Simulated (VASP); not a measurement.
# Ti6Tl2Cl in VASP: further runs

The runs below take Ti6Tl2Cl through single point, with PBE+D3(BJ).

Program: VASP 6.6.1. These are calculated values, not measurements. Logs are shortened: lines on timing, memory, paths and dates and some standing lists are left out, and cuts for length are marked.

## 1. The cell of the first run

The cell holds a slab with vacuum, 9 atoms: a = 5.197 Å, b = 5.197 Å, c = 21.694 Å, α = 90.00°, β = 90.00°, γ = 66.30°.

## 2. Single point, PBE+D3(BJ)

The input, INCAR:

```
SYSTEM = Ti6Tl2Cl
PREC     = Accurate       ! precision mode
ENCUT    = 400            ! plane-wave cutoff, eV
EDIFF    = 1E-6           ! SCF threshold, eV
ISMEAR   = 0              ! smearing method
SIGMA    = 0.1            ! smearing width, eV
LREAL    = .False.        ! projectors in reciprocal space
LASPH    = .True.         ! aspherical terms in the spheres
NELM     = 120            ! most SCF steps
ALGO     = Normal         ! electronic algorithm
ISIF     = 2              ! what is computed and relaxed
LWAVE    = .False.        ! write WAVECAR
LCHARG   = .False.        ! write CHGCAR
LDIPOL   = .True.       
IDIPOL   = 3            
DIPOL    = 0.5 0.5 0.307
GGA      = PE             ! functional
IVDW     = 12             ! dispersion correction
NBANDS   = 62             ! bands
GGA_COMPAT= .False.      
NELMDL   = -8
```

The input, KPOINTS:

```
Automatic mesh
0
Gamma
  6 6 1
  0 0 0
```

The input, POSCAR:

```
Ti6Tl2Cl
1.0
    5.1968313800      0.0000000000      0.0000000000
    2.0890129123      4.7584746973      0.0000000000
    0.0000000000      0.0000000000     21.6944470213
Ti Tl Cl
6 2 1
Direct
    0.5000000000      0.0000000000      0.1843789794
    0.0000000000      0.5000000000      0.1843789794
    0.0000000000      0.0000000000      0.2498732872
    0.0000000000      0.5000000000      0.3139757676
    0.5000000000      0.0000000000      0.3139757676
    0.5000000000      0.5000000000      0.3803173935
    0.5000000000      0.5000000000      0.2498732872
    0.0000000000      0.0000000000      0.3869398936
    0.3333333333      0.5000000000      0.5021767557
```

Potentials or basis: VASP PAW PBE potentials, release 64 (Ti_sv, Tl_d, Cl).

Run with:

```sh
$ cat potpaw_PBE.64/Ti_sv/POTCAR potpaw_PBE.64/Tl_d/POTCAR potpaw_PBE.64/Cl/POTCAR > POTCAR
$ mpirun -np 1 vasp_std > vasp.out
```

OUTCAR:

```text
SYSTEM = Ti6Tl2Cl
   PREC = Accurate
   ENCUT = 400
   EDIFF = 1E-6
   ISMEAR = 0
   LREAL = .False.
   LASPH = .True.
   NELM = 120
   ISIF = 2
   GGA = PE
   IVDW = 12
   NELMDL = -8
 IVDW          = 12

 ion  position               nearest neighbor table
   1  0.500  0.000  0.184-   5 2.81   2 2.84   2 2.84   7 2.96   7 2.96
   2  0.000  0.500  0.184-   4 2.81   1 2.84   1 2.84   7 2.96   7 2.96
   3  0.000  0.000  0.250-   7 2.84   7 2.84   8 2.97
   4  0.000  0.500  0.314-   2 2.81   5 2.84   5 2.84   7 2.95   7 2.95   8 3.04   8 3.04
   5  0.500  0.000  0.314-   1 2.81   4 2.84   4 2.84   7 2.95   7 2.95   8 3.04   8 3.04
   6  0.500  0.500  0.380-   9 2.78   7 2.83   8 2.85   8 2.85
   7  0.500  0.500  0.250-   6 2.83   3 2.84   3 2.84   4 2.95   4 2.95   5 2.95   5 2.95   2 2.96
                             2 2.96   1 2.96   1 2.96   8 4.11   8 4.11
   8  0.000  0.000  0.387-   6 2.85   6 2.85   3 2.97   5 3.04   5 3.04   4 3.04   4 3.04   7 4.11
                             7 4.11
   9  0.333  0.500  0.502-   6 2.78

  LATTYP: Found a base centered orthorhombic cell.
 ALAT       =     5.6834511587
 B/A-ratio  =     1.5311301952
 C/A-ratio  =     3.8171256189

  Lattice vectors:

 A1 = (  -2.0890129123,  -4.7584746973,   0.0000000000)
 A2 = (   5.1968313800,   0.0000000000,   0.0000000000)
 A3 = (   0.0000000000,   0.0000000000,  21.6944470213)

Analysis of symmetry for initial positions (statically):
=====================================================================
 Subroutine PRICEL returns:
 Original cell was already a primitive cell.

 Routine SETGRP: Setting up the symmetry group for a
 base centered orthorhombic supercell.

 Subroutine GETGRP returns: Found  1 space group operations
 (whereof  1 operations were pure point group operations)
 out of a pool of  8 trial point group operations.

The static configuration has the point symmetry C_1 .

Analysis of symmetry for dynamics (positions and initial velocities):
=====================================================================
 Subroutine PRICEL returns:
 Original cell was already a primitive cell.

 Routine SETGRP: Setting up the symmetry group for a
 base centered orthorhombic supercell.

 Subroutine GETGRP returns: Found  1 space group operations
 (whereof  1 operations were pure point group operations)
 out of a pool of  8 trial point group operations.

The dynamic configuration has the point symmetry C_1 .

 Subroutine INISYM returns: Found  1 space group operations
 (whereof  1 operations are pure point group operations),
 and found     1 'primitive' translations

----------------------------------------------------------------------------------------

                                     Primitive cell

  volume of cell :     536.4818

  direct lattice vectors                    reciprocal lattice vectors
     5.196831380  0.000000000  0.000000000     0.192424946 -0.084476271  0.000000000
     2.089012912  4.758474697  0.000000000     0.000000000  0.210151375  0.000000000
     0.000000000  0.000000000 21.694447021     0.000000000  0.000000000  0.046094745

  length of vectors
     5.196831380  5.196831380 21.694447021     0.210151375  0.210151375  0.046094745

  position of ions in fractional coordinates (direct lattice)
     0.500000000  0.000000000  0.184378979
     0.000000000  0.500000000  0.184378979
     0.000000000  0.000000000  0.249873287
     0.000000000  0.500000000  0.313975768
     0.500000000  0.000000000  0.313975768
     0.500000000  0.500000000  0.380317394
     0.500000000  0.500000000  0.249873287
     0.000000000  0.000000000  0.386939894
     0.333333333  0.500000000  0.502176756

  ion indices of the primitive-cell ions
   primitive index   ion index
                 1           1
                 2           2
                 3           3
                 4           4
                 5           5
                 6           6
                 7           7
                 8           8
                 9           9

----------------------------------------------------------------------------------------

 KPOINTS: Automatic mesh

Automatic generation of k-mesh.
 Grid dimensions read from file:
 generate k-points for:    6    6    1

 Generating k-lattice:

  Cartesian coordinates                     Fractional coordinates (reciprocal lattice)
     0.032070824 -0.014079378  0.000000000     0.166666667  0.000000000  0.000000000
     0.000000000  0.035025229  0.000000000     0.000000000  0.166666667  0.000000000
     0.000000000  0.000000000  0.046094745     0.000000000  0.000000000  1.000000000

  Length of vectors
     0.035025229  0.035025229  0.046094745

  Shift w.r.t. Gamma in fractional coordinates (k-lattice)
     0.000000000  0.000000000  0.000000000

 Subroutine IBZKPT returns following result:
 ===========================================

 Found     20 irreducible k-points:

 Following reciprocal coordinates:
            Coordinates               Weight
  0.000000  0.000000  0.000000      1.000000
  0.166667 -0.000000  0.000000      2.000000
  0.000000 -0.166667  0.000000      2.000000
  0.333333 -0.000000  0.000000      2.000000
  0.000000 -0.333333  0.000000      2.000000
  0.500000 -0.000000  0.000000      1.000000
[... 12 lines left out ...]
 -0.333333  0.333333  0.000000      2.000000
  0.500000  0.500000  0.000000      1.000000
   k-points           NKPTS =     20   k-points in BZ     NKDIM =     20   number of bands    NBANDS=     62
   number of dos      NEDOS =    301   number of ions     NIONS =      9
   total plane-waves  NPLWV = 186624
   dimension x,y,z NGX =    36 NGY =   36 NGZ =  144
   dimension x,y,z NGXF=    72 NGYF=   72 NGZF=  288
   ions per type =               6   2   1
   NGX,Y,Z   is equivalent  to a cutoff of  11.52, 11.52, 11.03 a.u.
   NGXF,Y,Z  is equivalent  to a cutoff of  23.03, 23.03, 22.07 a.u.
 SYSTEM =  Ti6Tl2Cl
   PREC   = accura    normal or accurate (medium, high low for compatibility)
   ISTART =      0    job   : 0-new  1-cont  2-samecut
   ICHARG =      2    charge: 1-file 2-atom 10-const
   ISPIN  =      1    spin polarized calculation?
   LNONCOLLINEAR =      F non collinear calculations
   LSORBIT =      F    spin-orbit coupling
   LASPH  =      T    aspherical Exc in radial PAW
   ENCUT  =  400.0 eV  29.40 Ry    5.42 a.u.   8.47  8.47 35.38*2*pi/ulx,y,z
   NELM   =    120;   NELMIN=  2; NELMDL= -8     # of ELM steps
   EDIFF  = 0.1E-05   stopping-criterion for ELM
   LREAL  =      F    real-space projection
   EDIFFG = 0.1E-04   stopping-criterion for IOM
   NSW    =      0    number of steps for IOM
   IBRION =     -1    ionic relax: 0-MD 1-quasi-New 2-CG
   NFREE  =      0    steps in history (QN), initial steepest desc. (CG)
   ISIF   =      2    stress and relaxation
   ISYM   =      2    0-nonsym 1-usesym 2-fastsym
   POTIM  = 0.5000    time-step for ionic-motion
   TEBEG  =    0.0;   TEEND  =   0.0 temperature during run
   PSTRESS=    0.0 pullay stress
   NELECT =     105.0000    total number of electrons
   NUPDOWN=      -1.0000    fix difference up-down
   EMIN   =  10.00;   EMAX   =-10.00  energy-range for DOS
   EFERMI =   0.00;   METHOD = LEGACY
   ISMEAR =     0;   SIGMA  =   0.10  broadening in eV -4-tet -1-fermi 0-gaus
   EFERMI_NEDOS =   21; number of points for ismear=-14 and -15
   IALGO  =     38    algorithm
   IMIX   =      4    mixing-type and parameters
     AMIX     =   0.40;   BMIX     =  1.00
     AMIX_MAG =   1.60;   BMIX_MAG =  1.00
  volume/ion in A,a.u.               =      59.61       402.26
  Fermi-wavevector in a.u.,A,eV,Ry     =   0.950502  1.796188 12.292233  0.903454
  Thomas-Fermi vector in A             =   2.078885
   LORBIT       =      0    0 simple, 1 ext, 2 COOP (PROOUT), +10 PAW based schemes
   GGA     = PE    functional components
   LHFCALC =     F    Hartree Fock is set to
   AEXX    =    0.0000 exact exchange contribution
   IVDW    =    12    specifies the selected vdW correction
   LEPSILON=     F    determine dielectric tensor
   LRPA    =     F    only Hartree local field effects (RPA)
 non-spin polarized calculation
 Gauss-broadening in eV      SIGMA  =   0.10
  energy-cutoff  :      400.00
  volume of cell :      536.48
 maximum number of plane-waves:      9821
 NGX is ok and might be reduce to    36
   NGX = 17   NGY = 17   NGZ = 71

 dipolmoment           0.000000      0.000000     -0.080087 electrons x Angstroem

 number of electron     104.9999978 magnetization

 dipolmoment           0.000000      0.000000      0.534087 electrons x Angstroem

 Free energy of the ion-electron system (eV)
  ---------------------------------------------------
  ext. energy  EPLUGINS =         0.00000000
  ---------------------------------------------------
  free energy    TOTEN  =       -49.15951400 eV

  energy without entropy =      -49.11269661  energy(sigma->0) =      -49.13610530

 E-fermi :  -0.9096     XC(G=0):  -4.5651

 val. band max:       -0.9251038364   @ k =  -0.3333   0.3333   0.0000
 cond. band min:      -0.8913204738   @ k =   0.0000  -0.1667   0.0000
 fundamental gap:      0.0337833625
 Fermi energy:        -0.9095637810

 k-point     1 :       0.0000    0.0000    0.0000
  band No.  band energies     occupation
      1     -58.0686      2.00000
      2     -58.0020      2.00000
      3     -57.9485      2.00000
      4     -57.6450      2.00000
      5     -57.5828      2.00000
      6     -57.5408      2.00000
[... 54 lines left out ...]
     61       0.2417      0.00000
     62       0.7348      0.00000

 k-point     2 :       0.1667   -0.0000    0.0000
  band No.  band energies     occupation
      1     -58.0683      2.00000
      2     -57.9983      2.00000
      3     -57.9519      2.00000
      4     -57.6435      2.00000
      5     -57.5809      2.00000
      6     -57.5442      2.00000
[... 1169 lines left out ...]
      6     -57.5406      2.00000
[... 54 lines left out ...]
     61       0.3076      0.00000
     62       0.5147      0.00000

------------------------ aborting loop because EDIFF is reached ----------------------------------------

 vacuum level on the upper side and lower side of the slab       (xc-potential included)         1.741        -2.064

 Edisp (eV)   -2.88011

 E8    (eV) :    -1.4498

  FORCE on cell =-STRESS in cart. coord.  units (eV):
  Direction    XX          YY          ZZ          XY          YZ          ZX
  --------------------------------------------------------------------------------------
  -------------------------------------------------------------------------------------
  Total      -7.37824    -4.45506    -8.74221    -2.89927     0.40104     1.71803
  in kB     -22.03476   -13.30482   -26.10818    -8.65853     1.19768     5.13081
  external pressure =      -20.48 kB  Pullay stress =        0.00 kB

 VOLUME and BASIS-vectors are now :
 -----------------------------------------------------------------------------
  energy-cutoff  :      400.00
  volume of cell :      536.48
      direct lattice vectors                 reciprocal lattice vectors
     5.196831380  0.000000000  0.000000000     0.192424946 -0.084476271  0.000000000
     2.089012912  4.758474697  0.000000000     0.000000000  0.210151375  0.000000000
     0.000000000  0.000000000 21.694447021     0.000000000  0.000000000  0.046094745

 POSITION                                       TOTAL-FORCE (eV/Angst)
 -----------------------------------------------------------------------------------
      2.59842      0.00000      4.00000        -0.006595     -0.010468      0.721865
      1.04451      2.37924      4.00000        -0.005634      0.003805      0.726485
      0.00000      0.00000      5.42086         0.030108      0.001276     -0.310771
      1.04451      2.37924      6.81153         0.001895     -0.014505     -0.198579
      2.59842      0.00000      6.81153         0.043619      0.020766     -0.180438
      3.64292      2.37924      8.25078        -0.759383     -0.125215      2.542839
      3.64292      2.37924      5.42086         0.013098     -0.014990     -1.005283
      0.00000      0.00000      8.39445        -0.019388      0.010281      0.106166
      2.77678      2.37924     10.89445         0.702280      0.129048     -2.402285
 -----------------------------------------------------------------------------------
    total drift:                               -0.000058     -0.000010      0.001161

  FREE ENERGIE OF THE ION-ELECTRON SYSTEM (eV)
  ---------------------------------------------------
  free  energy   TOTEN  =       -52.0396197533 eV

  energy  without entropy=      -51.9928023611  energy(sigma->0) =      -52.01621106

 vacuum level on the upper side and lower side of the slab         6.055         2.142
```

Wall time 49 min (1 thread of Intel Xeon 8259CL, shared host); peak memory 0.66 GiB.

Results:

```yaml
Free_energy: -52.0396 eV
Largest_force: 2.657 eV/Å
Band_gap_on_the_k_mesh: zero (an odd number of electrons rules out a gap without spin polarisation)
Dispersion_energy_per_atom: -0.320 eV
```

Forces in eV/Å, atoms in the order of the input:
```
Ti  -0.007 -0.010  0.722
Ti  -0.006  0.004  0.726
Ti   0.030  0.001 -0.311
Ti   0.002 -0.015 -0.199
Ti   0.044  0.021 -0.180
Ti  -0.759 -0.125  2.543
Tl   0.013 -0.015 -1.005
Tl  -0.019  0.010  0.106
Cl   0.702  0.129 -2.402
```

Caveat: spin-orbit coupling is left out, which moves the levels of the heavy elements.

## 3. Single point, PBE+D3(BJ)

The input, INCAR:

```
SYSTEM = Ti6Tl2Cl
  ALGO = Normal
  DIPOL = 0.5 0.5 0.307
  EDIFF = 1E-6
  ENCUT = 400
  GGA = PE
  GGA_COMPAT = .False.
  IDIPOL = 3
  ISIF = 2
  ISMEAR = 0
  IVDW = 12
  LASPH = .True.
  LCHARG = .True.
  LDIPOL = .True.
  LELF = .True.
  LREAL = .False.
  LVACPOTAV = .True.
  LVHAR = .True.
  LWAVE = .False.
  NBANDS = 62
  NELM = 120
  NELMDL = -8
  PREC = Accurate
  SIGMA = 0.1
```

The input, KPOINTS:

```
k-points
0
Gamma
  6 6 1
  0 0 0
```

POSCAR, as its differences from that of step 2:

```diff
@@ -16,2 +16,2 @@
     0.0000000000      0.0000000000      0.3869398936
-    0.3333333333      0.5000000000      0.5021767557
+    0.1666666667      0.5000000000      0.5021767557
```

Potentials or basis: VASP PAW PBE potentials, release 64 (Ti_sv, Tl_d, Cl).

Run with:

```sh
$ cat potpaw_PBE.64/Ti_sv/POTCAR potpaw_PBE.64/Tl_d/POTCAR potpaw_PBE.64/Cl/POTCAR > POTCAR
$ mpirun -np 1 vasp_std > vasp.out
```

Run time: 49 min. Hardware: 1 thread of Intel Xeon 8259CL, shared host; peak memory 0.67 GiB.

The run converged. Its results:

```yaml
Free_energy: -51.3623 eV
Largest_force: 1.973 eV/Å
Band_gap_on_the_k_mesh: zero (an odd number of electrons rules out a gap without spin polarisation)
Dispersion_energy_per_atom: -0.321 eV
```

Forces in eV/Å, atoms in the order of the input:
```
Ti   0.000 -0.015  0.721
Ti  -0.006  0.009  0.724
Ti   0.029  0.001 -0.277
Ti  -0.012 -0.018 -0.137
Ti   0.042  0.014 -0.199
Ti  -0.746 -0.152  1.675
Tl   0.011 -0.017 -0.954
Tl  -0.032 -0.029  0.275
Cl   0.712  0.208 -1.828
```

Levels at points of the mesh, in eV from the Fermi level:
| k point | band 50 | band 51 | band 52 | band 53 | band 54 | band 55 |
| --- | --- | --- | --- | --- | --- | --- |
| (0.00, 0.00, 0.00) | -0.53 | -0.34 | -0.03 | 0.13 | 0.27 | 0.31 |
| (0.50, 0.00, 0.00) | -0.37 | -0.31 | -0.18 | 0.04 | 0.19 | 0.20 |
| (0.00, 0.50, 0.00) | -0.37 | -0.32 | -0.21 | 0.05 | 0.19 | 0.20 |
| (0.50, 0.50, 0.00) | -0.48 | -0.44 | -0.08 | 0.10 | 0.16 | 0.25 |

Caveat: spin-orbit coupling is left out, which moves the levels of the heavy elements.

The gap in the log of VASP goes by the Fermi energy; the results here count the filled bands.